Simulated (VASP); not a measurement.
# GdZr (P-6m2) in VASP: single point with LDA

Aim: the single point of GdZr with LDA.

All numbers are computed with VASP 6.6.1; they aren't measurements. Logs are shortened: lines on timing, memory, paths and dates and some standing lists are left out, and cuts for length are marked.

## (1) The cell of the first run

It takes space group P-6m2 (No. 187, hexagonal). The conventional cell has a = 3.394 Å, b = 3.394 Å, c = 5.446 Å, α = 90.00°, β = 90.00°, γ = 120.00°. Gd (site symmetry -6m2) has 6 Zr at 3.35 Å and 6 Gd at 3.39 Å within 4.4 Å. Zr (site symmetry -6m2) has 6 Gd at 3.35 Å and 6 Zr at 3.39 Å within 4.4 Å.

## (2) Single point, LDA, collinear spin, ferromagnetic start

Contents of INCAR:

```
ALGO     = Normal         # electronic algorithm
EDIFF    = 1E-6           # SCF threshold, eV
ENCUT    = 520            # plane-wave cutoff, eV
GGA      = CA             # functional
ISIF     = 2              # what is computed and relaxed
ISMEAR   = -1             # smearing method
ISPIN    = 2              # spin polarisation
LASPH    = T              # aspherical terms in the spheres
LCHARG   = T              # write CHGCAR
LELF     = T              # ELF
LMAXMIX  = 6              # l up to which the mixer works
LORBIT   = 11             # projections on sites
LREAL    = F              # projectors in reciprocal space
LVHAR    = T            
LWAVE    = F              # write WAVECAR
MAGMOM   = 7.1 0          # initial moments
NBANDS   = 26             # bands
NELM     = 150            # most SCF steps
PREC     = Accurate       # precision mode
SIGMA    = 0.05           # smearing width, eV
```

Contents of KPOINTS:

```
k-points
0
Gamma
  8 8 5
```

Contents of POSCAR:

```
GdZr
1.0
    3.3939075271      0.0000000000      0.0000000000
   -1.6969537635      2.9392101365      0.0000000000
    0.0000000000      0.0000000000      5.4461740000
Gd Zr
1 1
Direct
    0.6666666667      0.3333333333      0.5000000000
    0.3333333333      0.6666666667      0.0000000000
```

Potentials or basis: VASP PAW PBE potentials, release 64 (Gd, Zr_sv).

Started as:

```
cat potpaw_PBE.64/Gd/POTCAR potpaw_PBE.64/Zr_sv/POTCAR > POTCAR
mpirun -np 1 vasp_std > vasp.out
```

OUTCAR:

```text
EDIFF = 1E-6
   ENCUT = 520
   GGA = CA
   ISIF = 2
   ISMEAR = -1
   ISPIN = 2
   LASPH = T
   LORBIT = 11
   LREAL = F
   NELM = 150
   PREC = Accurate

 ion  position               nearest neighbor table
   1  0.667  0.333  0.500-   2 3.35   2 3.35   2 3.35   2 3.35   2 3.35   2 3.35
   2  0.333  0.667  0.000-   1 3.35   1 3.35   1 3.35   1 3.35   1 3.35   1 3.35

  LATTYP: Found a hexagonal cell.
 ALAT       =     3.3939075271
 C/A-ratio  =     1.6046913348

  Lattice vectors:

 A1 = (   3.3939075271,   0.0000000000,   0.0000000000)
 A2 = (  -1.6969537635,   2.9392101365,   0.0000000000)
 A3 = (   0.0000000000,   0.0000000000,   5.4461740000)

Analysis of symmetry for initial positions (statically):
=====================================================================
 Subroutine PRICEL returns:
 Original cell was already a primitive cell.

 Routine SETGRP: Setting up the symmetry group for a
 hexagonal supercell.

 Subroutine GETGRP returns: Found 12 space group operations
 (whereof 12 operations were pure point group operations)
 out of a pool of 24 trial point group operations.

The static configuration has the point symmetry D_3h.

Analysis of symmetry for dynamics (positions and initial velocities):
=====================================================================
 Subroutine PRICEL returns:
 Original cell was already a primitive cell.

 Routine SETGRP: Setting up the symmetry group for a
 hexagonal supercell.

 Subroutine GETGRP returns: Found 12 space group operations
 (whereof 12 operations were pure point group operations)
 out of a pool of 24 trial point group operations.

The dynamic configuration has the point symmetry D_3h.

Analysis of structural, dynamic, and magnetic symmetry:
=====================================================================
 Subroutine PRICEL returns:
 Original cell was already a primitive cell.

 Routine SETGRP: Setting up the symmetry group for a
 hexagonal supercell.

 Subroutine GETGRP returns: Found 12 space group operations
 (whereof 12 operations were pure point group operations)
 out of a pool of 24 trial point group operations.

The overall configuration has the point symmetry D_3h.

 Subroutine INISYM returns: Found 12 space group operations
 (whereof 12 operations are pure point group operations),
 and found     1 'primitive' translations

----------------------------------------------------------------------------------------

                                     Primitive cell

  volume of cell :      54.3278

  direct lattice vectors                    reciprocal lattice vectors
     3.393907527  0.000000000  0.000000000     0.294645624  0.170113730  0.000000000
    -1.696953764  2.939210136  0.000000000     0.000000000  0.340227460  0.000000000
     0.000000000  0.000000000  5.446174000     0.000000000  0.000000000  0.183615140

  length of vectors
     3.393907527  3.393907527  5.446174000     0.340227460  0.340227460  0.183615140

  position of ions in fractional coordinates (direct lattice)
     0.666666667  0.333333333  0.500000000
     0.333333333  0.666666667  0.000000000

  ion indices of the primitive-cell ions
   primitive index   ion index
                 1           1
                 2           2

----------------------------------------------------------------------------------------

 KPOINTS: k-points

Automatic generation of k-mesh.
 Grid dimensions read from file:
 generate k-points for:    8    8    5

 Generating k-lattice:

  Cartesian coordinates                     Fractional coordinates (reciprocal lattice)
     0.036830703  0.021264216  0.000000000     0.125000000  0.000000000  0.000000000
     0.000000000  0.042528433  0.000000000     0.000000000  0.125000000  0.000000000
     0.000000000  0.000000000  0.036723028     0.000000000  0.000000000  0.200000000

  Length of vectors
     0.042528433  0.042528433  0.036723028

  Shift w.r.t. Gamma in fractional coordinates (k-lattice)
     0.000000000  0.000000000  0.000000000

 Subroutine IBZKPT returns following result:
 ===========================================

 Found     30 irreducible k-points:

 Following reciprocal coordinates:
            Coordinates               Weight
  0.000000  0.000000  0.000000      1.000000
  0.125000  0.000000  0.000000      6.000000
  0.250000  0.000000  0.000000      6.000000
  0.375000  0.000000  0.000000      6.000000
  0.500000  0.000000  0.000000      3.000000
  0.125000  0.125000  0.000000      6.000000
[... 16 lines left out ...]
  0.250000  0.000000  0.400000     12.000000
  0.375000  0.000000  0.400000     12.000000
 [... further k-points ...]
   k-points           NKPTS =     30   k-points in BZ     NKDIM =     30   number of bands    NBANDS=     26
   number of dos      NEDOS =    301   number of ions     NIONS =      2
   total plane-waves  NPLWV =  32928
   dimension x,y,z NGX =    28 NGY =   28 NGZ =   42
   dimension x,y,z NGXF=    56 NGYF=   56 NGZF=   84
   ions per type =               1   1
   NGX,Y,Z   is equivalent  to a cutoff of  13.72, 13.72, 12.82 a.u.
   NGXF,Y,Z  is equivalent  to a cutoff of  27.43, 27.43, 25.64 a.u.
 SYSTEM =  unknown system
   PREC   = accura    normal or accurate (medium, high low for compatibility)
   ISTART =      0    job   : 0-new  1-cont  2-samecut
   ICHARG =      2    charge: 1-file 2-atom 10-const
   ISPIN  =      2    spin polarized calculation?
   LNONCOLLINEAR =      F non collinear calculations
   LSORBIT =      F    spin-orbit coupling
   LASPH  =      T    aspherical Exc in radial PAW
   ENCUT  =  520.0 eV  38.22 Ry    6.18 a.u.   6.31  6.31 10.13*2*pi/ulx,y,z
   NELM   =    150;   NELMIN=  2; NELMDL= -5     # of ELM steps
   EDIFF  = 0.1E-05   stopping-criterion for ELM
   LREAL  =      F    real-space projection
   EDIFFG = 0.1E-04   stopping-criterion for IOM
   NSW    =      0    number of steps for IOM
   IBRION =     -1    ionic relax: 0-MD 1-quasi-New 2-CG
   NFREE  =      0    steps in history (QN), initial steepest desc. (CG)
   ISIF   =      2    stress and relaxation
   ISYM   =      2    0-nonsym 1-usesym 2-fastsym
   POTIM  = 0.5000    time-step for ionic-motion
   TEBEG  =    0.0;   TEEND  =   0.0 temperature during run
   PSTRESS=    0.0 pullay stress
   NELECT =      30.0000    total number of electrons
   NUPDOWN=      -1.0000    fix difference up-down
   EMIN   =  10.00;   EMAX   =-10.00  energy-range for DOS
   EFERMI =   0.00;   METHOD = LEGACY
   ISMEAR =    -1;   SIGMA  =   0.05  broadening in eV -4-tet -1-fermi 0-gaus
   EFERMI_NEDOS =   21; number of points for ismear=-14 and -15
   IALGO  =     38    algorithm
   IMIX   =      4    mixing-type and parameters
     AMIX     =   0.40;   BMIX     =  1.00
     AMIX_MAG =   1.60;   BMIX_MAG =  1.00
  volume/ion in A,a.u.               =      27.16       183.31
  Fermi-wavevector in a.u.,A,eV,Ry     =   1.343099  2.538088 24.543734  1.803914
  Thomas-Fermi vector in A             =   2.471200
   LORBIT       =     11    0 simple, 1 ext, 2 COOP (PROOUT), +10 PAW based schemes
   GGA     = CA    functional components
   LHFCALC =     F    Hartree Fock is set to
   AEXX    =    0.0000 exact exchange contribution
   IVDW    =     0    specifies the selected vdW correction
   LEPSILON=     F    determine dielectric tensor
   LRPA    =     F    only Hartree local field effects (RPA)
 spin polarized calculation
  energy-cutoff  :      520.00
  volume of cell :       54.33
 maximum number of plane-waves:      1484
 NGX is ok and might be reduce to    28
   NGX = 13   NGY = 13   NGZ = 21

 number of electron      30.0000006 magnetization       7.2038294

 Free energy of the ion-electron system (eV)
  ---------------------------------------------------
  ext. energy  EPLUGINS =         0.00000000
  ---------------------------------------------------
  free energy    TOTEN  =       -20.74240909 eV

  energy without entropy =      -20.71507329  energy(sigma->0) =      -20.72874119

 E-fermi :   5.2888     XC(G=0): -10.8887

 val. band max:        5.2881621750   @ k =   0.1250   0.0000   0.4000
 cond. band min:       5.2931778684   @ k =   0.2500   0.0000   0.0000
 fundamental gap:      0.0050156934
 Fermi energy:         5.2887715959

 spin component 1

 k-point     1 :       0.0000    0.0000    0.0000
  band No.  band energies     occupation
      1     -43.2907      1.00000
      2     -39.0476      1.00000
      3     -21.5388      1.00000
      4     -21.1957      1.00000
      5     -21.1957      1.00000
      6     -16.6154      1.00000
[... 18 lines left out ...]
     25       7.6481      0.00000
     26      10.4543      0.00000
[... 644 lines left out ...]
      4     -21.4632      1.00000
      5     -21.2823      1.00000
      6     -17.0155      1.00000
[... 18 lines left out ...]
     25       9.8979      0.00000
     26      10.9001      0.00000

 [... further k-points ...]

 spin component 2

 k-point     1 :       0.0000    0.0000    0.0000
  band No.  band energies     occupation
      1     -43.3112      1.00000
      2     -36.1792      1.00000
      3     -21.5584      1.00000
      4     -21.2156      1.00000
      5     -21.2156      1.00000
      6     -14.5503      1.00000
[... 18 lines left out ...]
     25       8.2877      0.00000
     26      11.3408      0.00000
[... 644 lines left out ...]
      4     -21.4888      1.00000
      5     -21.3024      1.00000
      6     -14.9630      1.00000
[... 18 lines left out ...]
     25      10.4166      0.00000
     26      11.5009      0.00000

 [... further k-points ...]

------------------------ aborting loop because EDIFF is reached ----------------------------------------

  FORCE on cell =-STRESS in cart. coord.  units (eV):
  Direction    XX          YY          ZZ          XY          YZ          ZX
  --------------------------------------------------------------------------------------
  -------------------------------------------------------------------------------------
  Total       -1.8332144     -1.8332144     -1.9235800     -0.0000000      0.0000000      0.0000000
  in kB      -54.0631916    -54.0631916    -56.7281592     -0.0000000      0.0000000      0.0000000
  external PRESSURE =     -54.9515142 kB  Pullay stress =       0.0000000 kB

 VOLUME and BASIS-vectors are now :
 -----------------------------------------------------------------------------
  energy-cutoff  :      520.00
  volume of cell :       54.33
      direct lattice vectors                 reciprocal lattice vectors
     3.393907527  0.000000000  0.000000000     0.294645624  0.170113730  0.000000000
    -1.696953764  2.939210136  0.000000000     0.000000000  0.340227460  0.000000000
     0.000000000  0.000000000  5.446174000     0.000000000  0.000000000  0.183615140

 POSITION                                       TOTAL-FORCE (eV/Angst)
 -----------------------------------------------------------------------------------
      1.69695      0.97974      2.72309         0.000000      0.000000      0.000000
     -0.00000      1.95947      0.00000        -0.000000     -0.000000      0.000000
 -----------------------------------------------------------------------------------
    total drift:                               -0.000000      0.000000      0.000000

  FREE ENERGIE OF THE ION-ELECTRON SYSTEM (eV)
  ---------------------------------------------------
  free  energy   TOTEN  =       -20.7424090920 eV

  energy  without entropy=      -20.7150732864  energy(sigma->0) =      -20.72874119

 total charge

# of ion       s       p       d       f       tot
--------------------------------------------------
    1        2.075   5.531   0.639   7.023  15.269
    2        2.230   5.932   1.583   0.000   9.745
--------------------------------------------------
tot          4.305  11.463   2.222   7.023  25.014

 magnetization (x)

# of ion       s       p       d       f       tot
--------------------------------------------------
    1        0.008  -0.041   0.153   6.744   6.864
    2       -0.004   0.003  -0.041   0.000  -0.041
--------------------------------------------------
tot          0.004  -0.038   0.112   6.744   6.823
```

It took 3.8 min on 1 thread of Intel Xeon 8259CL, shared host; peak memory 0.22 GiB.

Results:

* Free energy: -20.7424 eV
* Pressure: -5.5 GPa
* Net moment: 7.20 μB per cell
* Site moments: Gd +6.86; Zr -0.04 μB
* Valence electrons inside the program's atomic spheres: Gd 15.27; Zr 9.74

Stress tensor (GPa, compression positive):
```
-5.41  0.00  0.00
 0.00 -5.41  0.00
 0.00  0.00 -5.67
```

Caveat: the cell stands under tension; the PAW data sets were made with another functional, which shifts forces and pressure a little; spin-orbit coupling is left out, which moves the levels of the heavy elements; semilocal functionals describe open f shells poorly, which spoils levels, moments and volumes. The state reached can hang on the start; a lower one may exist.
